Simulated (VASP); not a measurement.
# TlAgI2 (P1) in VASP: further runs

The runs below take TlAgI2 through single point, with PBE.

All numbers are computed with VASP 6.6.1; they aren't measurements. Logs are shortened: lines on timing, memory, paths and dates and some standing lists are left out, and cuts for length are marked.

**1. The structure**

The typed cell holds 8 atoms: a = 7.125 Å, b = 7.125 Å, c = 7.125 Å, α = 107.26°, β = 107.26°, γ = 114.00°.

**2. Single point, PBE**

INCAR reads:

```
PREC     = Accurate       # precision mode
ENCUT    = 520            # plane-wave cutoff, eV
EDIFF    = 1E-6           # SCF threshold, eV
ISMEAR   = -1             # smearing method
SIGMA    = 0.05           # smearing width, eV
LREAL    = False          # projectors in reciprocal space
LASPH    = True           # aspherical terms in the spheres
NELM     = 100            # most SCF steps
ALGO     = Fast           # electronic algorithm
ISIF     = 2              # what is computed and relaxed
LWAVE    = False          # write WAVECAR
LCHARG   = True           # write CHGCAR
GGA      = PE             # functional
LELF     = True           # ELF
LVHAR    = True         
NBANDS   = 48             # bands
```

KPOINTS reads:

```
Automatic mesh
0
Gamma
  3 3 3
```

POSCAR reads:

```
TlAgI2
1.0
   -4.2253270000      4.2253270000      3.8808160000
    4.2253270000     -4.2253270000      3.8808160000
    4.2253270000      4.2253270000     -3.8808160000
I Tl Ag
4 2 2
Direct
    0.6795736406      0.1741156015      0.8404510467
    0.1890049795      0.3368521166      0.5221019580
    0.3249041391      0.8164820690      0.1480871185
    0.8263659086      0.6744704458      0.4986989173
    0.2549280317      0.2461111993     -0.0033469599
    0.7431407656      0.7428959325      0.0065731007
    0.2454810380      0.7482869747      0.5067289467
    0.7336700366      0.2447095372      0.4988458881
```

Potentials or basis: VASP PAW PBE potentials, release 64 (I, Tl_d, Ag).

Launch:

```console
cat potpaw_PBE.64/I/POTCAR potpaw_PBE.64/Tl_d/POTCAR potpaw_PBE.64/Ag/POTCAR > POTCAR
mpirun -np 1 vasp_std > vasp.out
```

OUTCAR:

```text
PREC = Accurate
   ENCUT = 520
   EDIFF = 1E-6
   ISMEAR = -1
   LREAL = False
   LASPH = True
   NELM = 100
   ISIF = 2
   GGA = PE

 ion  position               nearest neighbor table
   1  0.680  0.174  0.840-   8 2.73   7 2.85   6 3.66   5 3.68   5 3.68   6 3.74
   2  0.189  0.337  0.522-   7 2.83   8 2.98   6 3.55   5 3.56   6 3.80   5 3.81
   3  0.325  0.816  0.148-   8 2.82   7 2.91   6 3.59   5 3.66   5 3.70   6 3.73
   4  0.826  0.674  0.499-   7 2.79   8 2.86   6 3.59   5 3.66   5 3.67   6 3.76
   5  0.255  0.246  0.997-   2 3.56   3 3.66   4 3.66   4 3.67   1 3.68   1 3.68   3 3.70   6 3.78
                             2 3.81   6 3.98
   6  0.743  0.743  0.007-   2 3.55   4 3.59   3 3.59   1 3.66   3 3.73   1 3.74   4 3.76   5 3.78
                             2 3.80   5 3.98
   7  0.245  0.748  0.507-   4 2.79   2 2.83   1 2.85   3 2.91
   8  0.734  0.245  0.499-   1 2.73   3 2.82   4 2.86   2 2.98

  LATTYP: Found a body centered tetragonal cell.
 ALAT       =     8.4506540000
 C/A-ratio  =     0.9184652454

  Lattice vectors:

 A1 = (  -4.2253270000,   4.2253270000,   3.8808160000)
 A2 = (   4.2253270000,  -4.2253270000,   3.8808160000)
 A3 = (   4.2253270000,   4.2253270000,  -3.8808160000)

Analysis of symmetry for initial positions (statically):
=====================================================================
 Subroutine PRICEL returns:
 Original cell was already a primitive cell.

 Routine SETGRP: Setting up the symmetry group for a
 body centered tetragonal supercell.

 Subroutine GETGRP returns: Found  1 space group operations
 (whereof  1 operations were pure point group operations)
 out of a pool of 16 trial point group operations.

The static configuration has the point symmetry C_1 .

Analysis of symmetry for dynamics (positions and initial velocities):
=====================================================================
 Subroutine PRICEL returns:
 Original cell was already a primitive cell.

 Routine SETGRP: Setting up the symmetry group for a
 body centered tetragonal supercell.

 Subroutine GETGRP returns: Found  1 space group operations
 (whereof  1 operations were pure point group operations)
 out of a pool of 16 trial point group operations.

The dynamic configuration has the point symmetry C_1 .

 Subroutine INISYM returns: Found  1 space group operations
 (whereof  1 operations are pure point group operations),
 and found     1 'primitive' translations
[... 101 lines left out ...]
   NFREE  =      0    steps in history (QN), initial steepest desc. (CG)
   ISIF   =      2    stress and relaxation
   ISYM   =      2    0-nonsym 1-usesym 2-fastsym
   POTIM  = 0.5000    time-step for ionic-motion
   TEBEG  =    0.0;   TEEND  =   0.0 temperature during run
   PSTRESS=    0.0 pullay stress
   NELECT =      76.0000    total number of electrons
   NUPDOWN=      -1.0000    fix difference up-down
   EMIN   =  10.00;   EMAX   =-10.00  energy-range for DOS
   EFERMI =   0.00;   METHOD = LEGACY
   ISMEAR =    -1;   SIGMA  =   0.05  broadening in eV -4-tet -1-fermi 0-gaus
   EFERMI_NEDOS =   21; number of points for ismear=-14 and -15
   IALGO  =     68    algorithm
   IMIX   =      4    mixing-type and parameters
     AMIX     =   0.40;   BMIX     =  1.00
     AMIX_MAG =   1.60;   BMIX_MAG =  1.00
  volume/ion in A,a.u.               =      34.64       233.78
  Fermi-wavevector in a.u.,A,eV,Ry     =   1.063600  2.009912 15.391508  1.131244
  Thomas-Fermi vector in A             =   2.199090
   LORBIT       =      0    0 simple, 1 ext, 2 COOP (PROOUT), +10 PAW based schemes
   GGA     = PE    functional components
   LHFCALC =     F    Hartree Fock is set to
   AEXX    =    0.0000 exact exchange contribution
   IVDW    =     0    specifies the selected vdW correction
   LEPSILON=     F    determine dielectric tensor
   LRPA    =     F    only Hartree local field effects (RPA)
 non-spin polarized calculation
 RMM-DIIS sequential band-by-band and
  energy-cutoff  :      520.00
  volume of cell :      277.14
 maximum number of plane-waves:      7495
 NGX is ok and might be reduce to    54
   NGX = 27   NGY = 27   NGZ = 27

 number of electron      76.0000000 magnetization

 Free energy of the ion-electron system (eV)
  ---------------------------------------------------
  ext. energy  EPLUGINS =         0.00000000
  ---------------------------------------------------
  free energy    TOTEN  =       -19.46699769 eV

  energy without entropy =      -19.46699769  energy(sigma->0) =      -19.46699769

 E-fermi :   4.3292     XC(G=0):  -8.8244

 val. band max:        3.4085375486   @ k =   0.0000   0.0000   0.3333
 cond. band min:       5.2332656368   @ k =   0.3333  -0.3333   0.3333
 fundamental gap:      1.8247280882
 Fermi energy:         4.3291935627

 k-point     1 :       0.0000    0.0000    0.0000
  band No.  band energies     occupation
      1      -8.7519      2.00000
      2      -8.3518      2.00000
      3      -8.2546      2.00000
      4      -8.2036      2.00000
      5      -7.1994      2.00000
      6      -7.0620      2.00000
[... 703 lines left out ...]
     47       9.3040      0.00000
     48       9.3651      0.00000

------------------------ aborting loop because EDIFF is reached ----------------------------------------

  FORCE on cell =-STRESS in cart. coord.  units (eV):
  Direction    XX          YY          ZZ          XY          YZ          ZX
  --------------------------------------------------------------------------------------
  -------------------------------------------------------------------------------------
  Total        1.5969249      1.6194630      2.2069412      0.3457213     -0.2600355     -0.1452247
  in kB        9.2319062      9.3621999     12.7584421      1.9986331     -1.5032790     -0.8395514
  external PRESSURE =      10.4508494 kB  Pullay stress =       0.0000000 kB

 VOLUME and BASIS-vectors are now :
 -----------------------------------------------------------------------------
  energy-cutoff  :      520.00
  volume of cell :      277.14
      direct lattice vectors                 reciprocal lattice vectors
    -4.225327000  4.225327000  3.880816000     0.000000000  0.118334037  0.128838883
     4.225327000 -4.225327000  3.880816000     0.118334037  0.000000000  0.128838883
     4.225327000  4.225327000 -3.880816000     0.118334037  0.118334037  0.000000000

 POSITION                                       TOTAL-FORCE (eV/Angst)
 -----------------------------------------------------------------------------------
      1.41545      5.68691      0.05138         0.373250      0.391641     -0.266061
      2.83075      1.58135      0.01457        -0.209212     -0.028236     -0.127924
      2.70279     -1.45136      3.85481        -0.100421     -0.148409     -0.058482
      1.46536      2.74897      3.88911         0.145177     -0.157022     -0.103289
      4.17393      4.24844     -1.92339         0.016264      0.018288     -0.085175
      0.02674      0.02881      5.74153         0.006987      0.010378      0.108847
      4.26562      0.01658      1.89011        -0.068311      0.011568      0.142827
      0.04177      4.17380      1.86098        -0.163734     -0.098208      0.389257
 -----------------------------------------------------------------------------------
    total drift:                               -0.000070      0.000187      0.000199

  FREE ENERGIE OF THE ION-ELECTRON SYSTEM (eV)
  ---------------------------------------------------
  free  energy   TOTEN  =       -19.4669976937 eV

  energy  without entropy=      -19.4669976874  energy(sigma->0) =      -19.46699769
```

stdout:

```text
POSCAR found type information on POSCAR I TlAg
 POSCAR found :  3 types and       8 ions
 scaLAPACK will be used
 LDA part: xc-table for (Slater+PW92), standard interpolation
 POSCAR, INCAR and KPOINTS ok, starting setup
 FFT: planning ... GRIDC
 FFT: planning ... GRID_SOFT
 FFT: planning ... GRID
 WAVECAR not read
 entering main loop
```

Run time: 2.3 min. Hardware: 1 thread of Intel Xeon 6975P-C (Granite Rapids), shared host; peak memory 0.49 GiB.

What came out:

```yaml
Free_energy: -19.4670 eV
Pressure: 1.0 GPa
Largest_force: 0.603 eV/Å
Band_gap_on_the_k_mesh: 1.82 eV, indirect (least direct gap 1.90 eV)
```

Forces on the atoms (eV/Å):
```
I    0.373  0.392 -0.266
I   -0.209 -0.028 -0.128
I   -0.100 -0.148 -0.058
I    0.145 -0.157 -0.103
Tl   0.016  0.018 -0.085
Tl   0.007  0.010  0.109
Ag  -0.068  0.012  0.143
Ag  -0.164 -0.098  0.389
```

Caveat: spin-orbit coupling is left out, which as a rule narrows the gap of such compounds by several tenths of an eV; an odd mesh through Γ misses points on the zone boundary, where band edges often lie.

**3. Single point, PBE**

Edit INCAR of step 2 so:

```diff
@@ -2,3 +2,3 @@
 ENCUT    = 520            # plane-wave cutoff, eV
-EDIFF    = 1E-6           # SCF threshold, eV
+EDIFF    = 1E-7           # SCF threshold, eV
 ISMEAR   = -1             # smearing method
@@ -11,6 +11,4 @@
 LWAVE    = False          # write WAVECAR
-LCHARG   = True           # write CHGCAR
+LCHARG   = False          # write CHGCAR
 GGA      = PE             # functional
-LELF     = True           # ELF
-LVHAR    = True         
 NBANDS   = 48             # bands
```

KPOINTS reads:

```
regular mesh
0
Gamma
  3 3 3
```

POSCAR reads:

```
TlAgI2
1.0
   -4.2253270000      4.2253270000      3.8808160000
    4.2253270000     -4.2253270000      3.8808160000
    4.2253270000      4.2253270000     -3.8808160000
I Tl Ag
4 2 2
Direct
    0.6908095573      0.1823297402      0.8454956267
    0.2087410532      0.3415533775      0.5301022856
    0.3065190542      0.8147880000      0.1360686404
    0.8221405393      0.6802768445      0.4942108623
    0.2592178639      0.2502985542     -0.0011885471
    0.7362584948      0.7514871387      0.0135610806
    0.2318720616      0.7331316091      0.4934670145
    0.7313369185      0.2349271732      0.4847663861
```

Potentials or basis: VASP PAW PBE potentials, release 64 (I, Tl_d, Ag).

Launch:

```console
cat potpaw_PBE.64/I/POTCAR potpaw_PBE.64/Tl_d/POTCAR potpaw_PBE.64/Ag/POTCAR > POTCAR
mpirun -np 1 vasp_std > vasp.out
```

Wall time 2.5 min (1 thread of Intel Xeon 6975P-C (Granite Rapids), shared host); peak memory 0.48 GiB.

It converged, with:

```yaml
Free_energy: -19.4444 eV
Pressure: 0.6 GPa
Largest_force: 0.351 eV/Å
Band_gap_on_the_k_mesh: 1.91 eV, indirect (least direct gap 1.98 eV)
```

Forces in eV/Å, atoms in the order of the input:
```
I    0.135  0.120 -0.297
I   -0.120 -0.250 -0.215
I    0.005  0.065  0.021
I    0.044  0.024 -0.182
Tl   0.010  0.009 -0.112
Tl  -0.001  0.017  0.167
Ag  -0.008  0.061  0.293
Ag  -0.066 -0.047  0.326
```

Stress tensor (GPa, compression positive):
```
 0.65  0.14 -0.15
 0.14  0.57 -0.15
-0.15 -0.15  0.67
```

Levels at points of the mesh, in eV from the valence-band top:
| k point | band 34 | band 35 | band 36 | band 37 | band 38 | band 39 | band 40 | band 41 | band 42 | band 43 |
| --- | --- | --- | --- | --- | --- | --- | --- | --- | --- | --- |
| (0.00, 0.00, 0.00) | -1.51 | -0.53 | -0.39 | -0.37 | -0.15 | 3.14 | 3.57 | 3.77 | 4.33 | 4.74 |

Caveat: spin-orbit coupling is left out, which as a rule narrows the gap of such compounds by several tenths of an eV; an odd mesh through Γ misses points on the zone boundary, where band edges often lie. As with any semilocal functional, this PBE gap is likely too small.

**4. Single point, PBE**

INCAR reads:

```
PREC = Accurate
ENCUT = 520
EDIFF = 1E-6
ISMEAR = -1
SIGMA = 0.05
LREAL = F
LASPH = T
NELM = 100
ALGO = Fast
ISIF = 2
LWAVE = F
LCHARG = F
GGA = PE
NBANDS = 48
```

KPOINTS is that of step 3.

POSCAR reads:

```
TlAgI2
1.0
   -4.2253270000      4.2253270000      3.8808160000
    4.2253270000     -4.2253270000      3.8808160000
    4.2253270000      4.2253270000     -3.8808160000
I Tl Ag
4 2 2
Direct
    0.7074420466      0.1917948553      0.8715223697
    0.2154626739      0.3286421982      0.5181448678
    0.3026598302      0.8170969377      0.1308928279
    0.8223465658      0.6982571166      0.4938286433
    0.2460999771      0.2479423198     -0.0020340438
    0.7376228528      0.7618073715      0.0133687878
    0.2139818267      0.7259997131      0.4656153240
    0.7281471097      0.2304871652      0.4782365957
```

Launch:

```console
cat potpaw_PBE.64/I/POTCAR potpaw_PBE.64/Tl_d/POTCAR potpaw_PBE.64/Ag/POTCAR > POTCAR
mpirun -np 1 vasp_std > vasp.out
```

It took 2.1 min on 1 thread of Intel Xeon 6975P-C (Granite Rapids), shared host; peak memory 0.5 GiB.

It converged, with:

- Free energy: -19.3487 eV
- Pressure: 0.1 GPa
- Largest force: 0.538 eV/Å
- Band gap on the k mesh: 2.05 eV, indirect (least direct gap 2.11 eV)

Forces in eV/Å, atoms in the order of the input:
```
I   -0.136 -0.285 -0.106
I    0.267 -0.459 -0.089
I   -0.015  0.120  0.129
I   -0.122  0.270 -0.299
Tl  -0.014  0.009  0.014
Tl  -0.047 -0.004  0.079
Ag  -0.046  0.233  0.030
Ag   0.114  0.116  0.241
```

Stress tensor (GPa, compression positive):
```
 0.26  0.16 -0.18
 0.16 -0.04  0.08
-0.18  0.08  0.19
```

Levels at points of the mesh, in eV from the valence-band top:
| k point | band 36 | band 37 | band 38 | band 39 | band 40 | band 41 |
| --- | --- | --- | --- | --- | --- | --- |
| (0.00, 0.00, 0.00) | -0.40 | -0.31 | -0.25 | 2.85 | 3.52 | 3.85 |

Caveat: spin-orbit coupling is left out, which as a rule narrows the gap of such compounds by several tenths of an eV; an odd mesh through Γ misses points on the zone boundary, where band edges often lie.
